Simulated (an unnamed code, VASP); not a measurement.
Sr2SO: VASP beside the unnamed code

File INCAR:

```
PREC = Accurate ; ENCUT = 520
EDIFF = 1E-6 ; ISMEAR = 0
SIGMA = 0.05 ; LREAL = False
LASPH = True ; NELM = 100
ALGO = Fast ; ISIF = 2
LWAVE = False ; LCHARG = False
NBANDS = 24
```

KPOINTS

```
regular mesh
0
Gamma
  8 8 6
```

Contents of POSCAR:

```
Sr2SO
1.0
    4.0432370000      0.0000000000      0.0000000000
    0.0000000000      4.0432370000      0.0000000000
    0.0000000000      0.0000000000      5.7180000000
Sr S O
2 1 1
Direct
    0.0000000000      0.0000000000      0.0000000000
    0.5000000000      0.5000000000      0.5000000000
    0.0000000000      0.0000000000      0.5000000000
    0.4868835271      0.4868835271      0.0000000000
```

Input for the unnamed code:

```yaml
crystal:
  lattice:
    - [4.043237, 0.0, 0.0]
    - [0.0, 4.043237, 0.0]
    - [0.0, 0.0, 5.718]
  atoms:
    - { symbol: Sr, position: [0.0, 0.0, 0.0] }
    - { symbol: Sr, position: [0.5, 0.5, 0.5] }
    - { symbol: S, position: [0.0, 0.0, 0.5] }
    - { symbol: O, position: [0.4868835271, 0.4868835271, 0.0] }
basis:
  ecutwfc: 420
kpoints:
  mp_grid: { grid: [8, 8, 6] }
hamiltonian:
  xc: lda
scf:
  occupations: { method: gaussian, width: 0.05 }
output:
  forces: true
  stress: true
  eigenvalues: true
```

Change from the starting cell: all O atoms moved +0.075 Å, as atom 4 towards its neighbour atom 1 (Sr) at 2.859 Å.

Alike in both runs: task single point; functional LDA; k mesh 8 × 8 × 6; occupations gaussian, width 0.05 eV; no spin polarisation.

```csv
,VASP,unnamed code
version,VASP 6.6.1,unnamed code
potentials or method,"VASP PAW LDA potentials, release 64 (Sr_sv, S, O)","scalar-relativistic, plane waves, PAW"
plane-wave cutoff (eV),520,420
valence electrons in the cell,32,32
```

|  | VASP | unnamed code | unnamed code less VASP |
| --- | --- | --- | --- |
| gap on the k mesh at the Fermi level (eV) | 2.12 | 2.15 | +0.029 |
| least direct gap on the mesh (eV) | 2.12 | 2.15 | +0.029 |
| pressure (GPa) | -4.5 | -4.8 | -0.27 |
| largest component of the traceless stress (GPa) | 0.08 | 0.08 | -0.001 |
| rms of the force components (eV/Å) | 0.043 | 0.044 | +0.0010 |

Atom by atom the forces differ by 0.001 eV/Å (rms over components).

A k mesh can miss the band edges.

Cost of the runs:

|  | VASP | unnamed code |
| --- | --- | --- |
| wall time | not given | 6.8 s |
| run on | 1 core | 1 thread |
| processor | Intel Xeon Platinum 8259CL (Skylake/Cascade Lake) | not recorded |
| launch command | `mpirun -np 1 vasp_std > vasp.out` | `dft run input.yaml --threads 1 --pin off --max-ram 1228MiB --backend cpu --events-out ev --progress --plain --runs-dir out` |

Each time is that of a single run on a shared host, so it is rough. A run may also have computed things that aren't shown. The unnamed code was a development build.
